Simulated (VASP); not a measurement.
# CaMn2Ge2 (I4/mmm) in VASP: single point with r2SCAN

Aim: the single point of CaMn2Ge2 with r2SCAN.

Program: VASP 6.6.1. These are calculated values, not measurements. Logs are shortened: lines on timing, memory, paths and dates and some standing lists are left out, and cuts for length are marked.

### Step 1. The cell of the first run

Symmetry: I4/mmm, No. 139, tetragonal system. Conventional cell: a = 4.170 Å, b = 4.170 Å, c = 10.880 Å, α = 90.00°, β = 90.00°, γ = 90.00°. Ca (site symmetry 4/mmm) has 10 Ge at 3.22 to 4.15 Å and 8 Mn at 3.43 Å and 4 Ca at 4.17 Å within 4.2 Å. Mn (site symmetry -4m2) has 4 Ge at 2.53 Å and 4 Mn at 2.95 Å and 4 Ca at 3.43 Å within 3.5 Å. Ge (site symmetry 4mm) has 4 Mn at 2.53 Å and 1 Ge at 2.59 Å and 4 Ca at 3.22 Å within 3.3 Å.

### Step 2. Single point, r2SCAN

POSCAR reads:

```
CaMn2Ge2
1.0
   -2.0850000000      2.0850000000      5.4400000000
    2.0850000000     -2.0850000000      5.4400000000
    2.0850000000      2.0850000000     -5.4400000000
Ca Mn Ge
1 2 2
Direct
    0.0000000000      0.0000000000      0.0000000000
    0.7500000000      0.2500000000      0.5000000000
    0.2500000000      0.7500000000      0.5000000000
    0.3810000000      0.3810000000      0.0000000000
    0.6190000000      0.6190000000      0.0000000000
```

INCAR.step1 reads:

```
SYSTEM = CaMn2Ge2
PREC = Accurate
ENCUT = 520
ISMEAR = -1
SIGMA = 0.05
LREAL = .False.
LASPH = .True.
NELM = 80
NBANDS = 40
GGA = PE
ALGO = Normal
EDIFF = 1E-4
LWAVE = .True.
LCHARG = .False.
```

INCAR.step2 reads:

```
SYSTEM = CaMn2Ge2
PREC = Accurate
ENCUT = 520
EDIFF = 1E-7
ISMEAR = -1
SIGMA = 0.05
LREAL = .False.
LASPH = .True.
NELM = 80
ALGO = Normal
ISIF = 2
LWAVE = .False.
LCHARG = .True.
METAGGA = R2SCAN
LMIXTAU = .True.
LELF = .True.
LVHAR = .True.
NBANDS = 40
ISTART = 1
```

KPOINTS reads:

```
Automatic mesh
0
Gamma
  7 7 7
  0 0 0
```

Potentials or basis: VASP PAW PBE potentials, release 64 (Ca_sv, Mn_pv, Ge_d).

The run is started by

```
> cat potpaw_PBE.64/Ca_sv/POTCAR potpaw_PBE.64/Mn_pv/POTCAR potpaw_PBE.64/Ge_d/POTCAR > POTCAR
> cp INCAR.step1 INCAR
> mpirun -np 1 vasp_std > vasp.out
> cp INCAR.step2 INCAR
> mpirun -np 1 vasp_std > vasp.out
```

OUTCAR:

```text
SYSTEM = CaMn2Ge2
   PREC = Accurate
   ENCUT = 520
   EDIFF = 1E-7
   ISMEAR = -1
   LREAL = .False.
   LASPH = .True.
   NELM = 80
   ISIF = 2
   METAGGA = R2SCAN
   ISTART = 1

 ion  position               nearest neighbor table
   1  0.000  0.000  0.000-
   2  0.750  0.250  0.500-   5 2.53   4 2.53   4 2.53   5 2.53   3 2.95   3 2.95   3 2.95   3 2.95

   3  0.250  0.750  0.500-   5 2.53   4 2.53   4 2.53   5 2.53   2 2.95   2 2.95   2 2.95   2 2.95

   4  0.381  0.381  0.000-   2 2.53   3 2.53   3 2.53   2 2.53   5 2.59
   5  0.619  0.619  0.000-   2 2.53   3 2.53   3 2.53   2 2.53   4 2.59

  LATTYP: Found a body centered tetragonal cell.
 ALAT       =     4.1700000000
 C/A-ratio  =     2.6091127098

  Lattice vectors:

 A1 = (  -2.0850000000,   2.0850000000,   5.4400000000)
 A2 = (   2.0850000000,  -2.0850000000,   5.4400000000)
 A3 = (   2.0850000000,   2.0850000000,  -5.4400000000)

Analysis of symmetry for initial positions (statically):
=====================================================================
 Subroutine PRICEL returns:
 Original cell was already a primitive cell.

 Routine SETGRP: Setting up the symmetry group for a
 body centered tetragonal supercell.

 Subroutine GETGRP returns: Found 16 space group operations
 (whereof 16 operations were pure point group operations)
 out of a pool of 16 trial point group operations.

The static configuration has the point symmetry D_4h.

Analysis of symmetry for dynamics (positions and initial velocities):
=====================================================================
 Subroutine PRICEL returns:
 Original cell was already a primitive cell.

 Routine SETGRP: Setting up the symmetry group for a
 body centered tetragonal supercell.

 Subroutine GETGRP returns: Found 16 space group operations
 (whereof 16 operations were pure point group operations)
 out of a pool of 16 trial point group operations.

The dynamic configuration has the point symmetry D_4h.

 Subroutine INISYM returns: Found 16 space group operations
 (whereof 16 operations are pure point group operations),
 and found     1 'primitive' translations

----------------------------------------------------------------------------------------

                                     Primitive cell

  volume of cell :      94.5956

  direct lattice vectors                    reciprocal lattice vectors
    -2.085000000  2.085000000  5.440000000     0.000000000  0.239808153  0.091911765
     2.085000000 -2.085000000  5.440000000     0.239808153  0.000000000  0.091911765
     2.085000000  2.085000000 -5.440000000     0.239808153  0.239808153  0.000000000

  length of vectors
     6.187733834  6.187733834  6.187733834     0.256818463  0.256818463  0.339139943

  position of ions in fractional coordinates (direct lattice)
     0.000000000  0.000000000  0.000000000
     0.750000000  0.250000000  0.500000000
     0.250000000  0.750000000  0.500000000
     0.381000000  0.381000000  0.000000000
     0.619000000  0.619000000  0.000000000

  ion indices of the primitive-cell ions
   primitive index   ion index
                 1           1
                 2           2
                 3           3
                 4           4
                 5           5

----------------------------------------------------------------------------------------

 KPOINTS: Automatic mesh

Automatic generation of k-mesh.
 Grid dimensions read from file:
 generate k-points for:    7    7    7

 Generating k-lattice:

  Cartesian coordinates                     Fractional coordinates (reciprocal lattice)
     0.000000000  0.034258308  0.013130252     0.142857143  0.000000000  0.000000000
     0.034258308  0.000000000  0.013130252     0.000000000  0.142857143  0.000000000
     0.034258308  0.034258308  0.000000000     0.000000000  0.000000000  0.142857143

  Length of vectors
     0.036688352  0.036688352  0.048448563

  Shift w.r.t. Gamma in fractional coordinates (k-lattice)
     0.000000000  0.000000000  0.000000000

 Subroutine IBZKPT returns following result:
 ===========================================

 Found     40 irreducible k-points:

 Following reciprocal coordinates:
            Coordinates               Weight
  0.000000  0.000000  0.000000      1.000000
  0.142857 -0.000000  0.000000      8.000000
  0.285714 -0.000000  0.000000      8.000000
  0.428571 -0.000000  0.000000      8.000000
  0.142857  0.142857  0.000000      8.000000
  0.285714  0.142857  0.000000     16.000000
[... 16 lines left out ...]
 -0.142857  0.285714  0.142857      8.000000
 -0.428571  0.428571  0.142857      8.000000
 [... further k-points ...]
   k-points           NKPTS =     40   k-points in BZ     NKDIM =     40   number of bands    NBANDS=     40
   number of dos      NEDOS =    301   number of ions     NIONS =      5
   total plane-waves  NPLWV = 110592
   dimension x,y,z NGX =    48 NGY =   48 NGZ =   48
   dimension x,y,z NGXF=    96 NGYF=   96 NGZF=   96
   ions per type =               1   2   2
   NGX,Y,Z   is equivalent  to a cutoff of  12.90, 12.90, 12.90 a.u.
   NGXF,Y,Z  is equivalent  to a cutoff of  25.79, 25.79, 25.79 a.u.
 SYSTEM =  CaMn2Ge2
   PREC   = accura    normal or accurate (medium, high low for compatibility)
   ISTART =      1    job   : 0-new  1-cont  2-samecut
   ICHARG =      0    charge: 1-file 2-atom 10-const
   ISPIN  =      1    spin polarized calculation?
   LNONCOLLINEAR =      F non collinear calculations
   LSORBIT =      F    spin-orbit coupling
   LASPH  =      T    aspherical Exc in radial PAW
   ENCUT  =  520.0 eV  38.22 Ry    6.18 a.u.  11.51 11.51 11.51*2*pi/ulx,y,z
   NELM   =     80;   NELMIN=  2; NELMDL=  0     # of ELM steps
   EDIFF  = 0.1E-06   stopping-criterion for ELM
   LREAL  =      F    real-space projection
   EDIFFG = 0.1E-05   stopping-criterion for IOM
   NSW    =      0    number of steps for IOM
   IBRION =     -1    ionic relax: 0-MD 1-quasi-New 2-CG
   NFREE  =      0    steps in history (QN), initial steepest desc. (CG)
   ISIF   =      2    stress and relaxation
   ISYM   =      2    0-nonsym 1-usesym 2-fastsym
   POTIM  = 0.5000    time-step for ionic-motion
   TEBEG  =    0.0;   TEEND  =   0.0 temperature during run
   PSTRESS=    0.0 pullay stress
   NELECT =      64.0000    total number of electrons
   NUPDOWN=      -1.0000    fix difference up-down
   EMIN   =  10.00;   EMAX   =-10.00  energy-range for DOS
   EFERMI =   0.00;   METHOD = LEGACY
   ISMEAR =    -1;   SIGMA  =   0.05  broadening in eV -4-tet -1-fermi 0-gaus
   EFERMI_NEDOS =   21; number of points for ismear=-14 and -15
   IALGO  =     38    algorithm
   IMIX   =      4    mixing-type and parameters
     AMIX     =   0.40;   BMIX     =  1.00
     AMIX_MAG =   1.60;   BMIX_MAG =  1.00
  volume/ion in A,a.u.               =      18.92       127.67
  Fermi-wavevector in a.u.,A,eV,Ry     =   1.437180  2.715876 28.102646  2.065486
  Thomas-Fermi vector in A             =   2.556286
   LORBIT       =      0    0 simple, 1 ext, 2 COOP (PROOUT), +10 PAW based schemes
   METAGGA = R2SCAN    functional components
   LHFCALC =     F    Hartree Fock is set to
   AEXX    =    0.0000 exact exchange contribution
   IVDW    =     0    specifies the selected vdW correction
   LEPSILON=     F    determine dielectric tensor
   LRPA    =     F    only Hartree local field effects (RPA)
 non-spin polarized calculation
  energy-cutoff  :      520.00
  volume of cell :       94.60
 maximum number of plane-waves:      2567
 NGX is ok and might be reduce to    48
   NGX = 23   NGY = 23   NGZ = 23

 number of electron      63.9999990 magnetization

 Free energy of the ion-electron system (eV)
  ---------------------------------------------------
  ext. energy  EPLUGINS =         0.00000000
  ---------------------------------------------------
  free energy    TOTEN  =       -63.70438216 eV

  energy without entropy =      -63.64339353  energy(sigma->0) =      -63.67388784

 E-fermi :   5.4762     XC(G=0): -11.7357

 val. band max:        5.4697911296   @ k =   0.2857   0.1429   0.1429
 cond. band min:       5.4885884870   @ k =  -0.1429   0.1429   0.1429
 fundamental gap:      0.0187973574
 Fermi energy:         5.4762050086

 k-point     1 :       0.0000    0.0000    0.0000
  band No.  band energies     occupation
      1     -44.0143      2.00000
      2     -44.0142      2.00000
      3     -43.9485      2.00000
      4     -43.9484      2.00000
      5     -43.9114      2.00000
      6     -43.8970      2.00000
[... 32 lines left out ...]
     39       9.4515      0.00000
     40       9.6861      0.00000

 k-point     2 :       0.1429   -0.0000    0.0000
  band No.  band energies     occupation
      1     -44.0112      2.00000
      2     -44.0110      2.00000
      3     -43.9519      2.00000
      4     -43.9517      2.00000
      5     -43.9106      2.00000
      6     -43.8977      2.00000
[... 32 lines left out ...]
     39       9.9541      0.00000
     40      10.1767      0.00000

 k-point     3 :       0.2857   -0.0000    0.0000
  band No.  band energies     occupation
      1     -44.0025      2.00000
      2     -44.0019      2.00000
      3     -43.9615      2.00000
      4     -43.9608      2.00000
      5     -43.9086      2.00000
      6     -43.8996      2.00000
[... 32 lines left out ...]
     39       9.5774      0.00000
     40      10.1116      0.00000

 k-point     4 :       0.4286   -0.0000    0.0000
  band No.  band energies     occupation
      1     -43.9897      2.00000
      2     -43.9887      2.00000
      3     -43.9751      2.00000
      4     -43.9740      2.00000
      5     -43.9057      2.00000
      6     -43.9024      2.00000
[... 32 lines left out ...]
     39       9.7375      0.00000
     40       9.8557      0.00000
[... 772 lines left out ...]
     39       9.7189      0.00000
     40      10.0385      0.00000

 k-point    23 :      -0.1429    0.2857    0.1429
  band No.  band energies     occupation
      1     -43.9897      2.00000
      2     -43.9887      2.00000
      3     -43.9751      2.00000
      4     -43.9740      2.00000
      5     -43.9056      2.00000
      6     -43.9025      2.00000
[... 32 lines left out ...]
     39       9.7200      0.00000
     40       9.8882      0.00000

 k-point    24 :      -0.4286    0.4286    0.1429
  band No.  band energies     occupation
      1     -44.0172      2.00000
      2     -44.0081      2.00000
      3     -43.9562      2.00000
      4     -43.9470      2.00000
      5     -43.9050      2.00000
      6     -43.9030      2.00000
[... 32 lines left out ...]
     39       9.5774      0.00000
     40       9.9137      0.00000

 [... further k-points ...]

------------------------ aborting loop because EDIFF is reached ----------------------------------------

  FORCE on cell =-STRESS in cart. coord.  units (eV):
  Direction    XX          YY          ZZ          XY          YZ          ZX
  --------------------------------------------------------------------------------------
  -------------------------------------------------------------------------------------
  Total       -9.2584327     -9.2584327     -6.1153360      0.0000000      0.0000000      0.0000000
  in kB     -156.8111882   -156.8111882   -103.5761811      0.0000000      0.0000000      0.0000000
  external PRESSURE =    -139.0661858 kB  Pullay stress =       0.0000000 kB

 VOLUME and BASIS-vectors are now :
 -----------------------------------------------------------------------------
  energy-cutoff  :      520.00
  volume of cell :       94.60
      direct lattice vectors                 reciprocal lattice vectors
    -2.085000000  2.085000000  5.440000000     0.000000000  0.239808153  0.091911765
     2.085000000 -2.085000000  5.440000000     0.239808153  0.000000000  0.091911765
     2.085000000  2.085000000 -5.440000000     0.239808153  0.239808153  0.000000000

 POSITION                                       TOTAL-FORCE (eV/Angst)
 -----------------------------------------------------------------------------------
      0.00000      0.00000      0.00000        -0.000000     -0.000000     -0.000000
      0.00000      2.08500      2.72000        -0.000000     -0.000000     -0.000000
      2.08500      0.00000      2.72000        -0.000000     -0.000000     -0.000000
      0.00000      0.00000      4.14528         0.000000      0.000000     -1.588992
      0.00000      0.00000      6.73472         0.000000      0.000000      1.588992
 -----------------------------------------------------------------------------------
    total drift:                                0.000000     -0.000000      0.000000

  FREE ENERGIE OF THE ION-ELECTRON SYSTEM (eV)
  ---------------------------------------------------
  free  energy   TOTEN  =       -63.7043821618 eV

  energy  without entropy=      -63.6433935266  energy(sigma->0) =      -63.67388784
```

Wall time 20 min (1 thread of Intel Xeon Platinum 8259CL at 2.50GHz (Skylake/Cascade Lake), shared host); peak memory 0.45 GiB.

What came out:

| Quantity | Value |
| --- | --- |
| Free energy | -63.7044 eV |
| Pressure | -13.9 GPa |
| Largest force | 1.589 eV/Å |
| Band gap on the k mesh | zero (bands 32 and 33 overlap by 0.78 eV) |

Forces in eV/Å, atoms in the order of the input:
```
Ca   0.000  0.000  0.000
Mn   0.000  0.000  0.000
Mn   0.000  0.000  0.000
Ge   0.000  0.000 -1.589
Ge   0.000  0.000  1.589
```

Stress tensor (GPa, compression positive):
```
-15.68   0.00   0.00
  0.00 -15.68   0.00
  0.00   0.00 -10.36
```

Caveat: the cell stands under tension; the PAW data sets were made with another functional, which shifts forces and pressure a little; the run has no spin polarisation. Spin polarisation is off, so any magnetic state and its effect on volume and gap are missing.
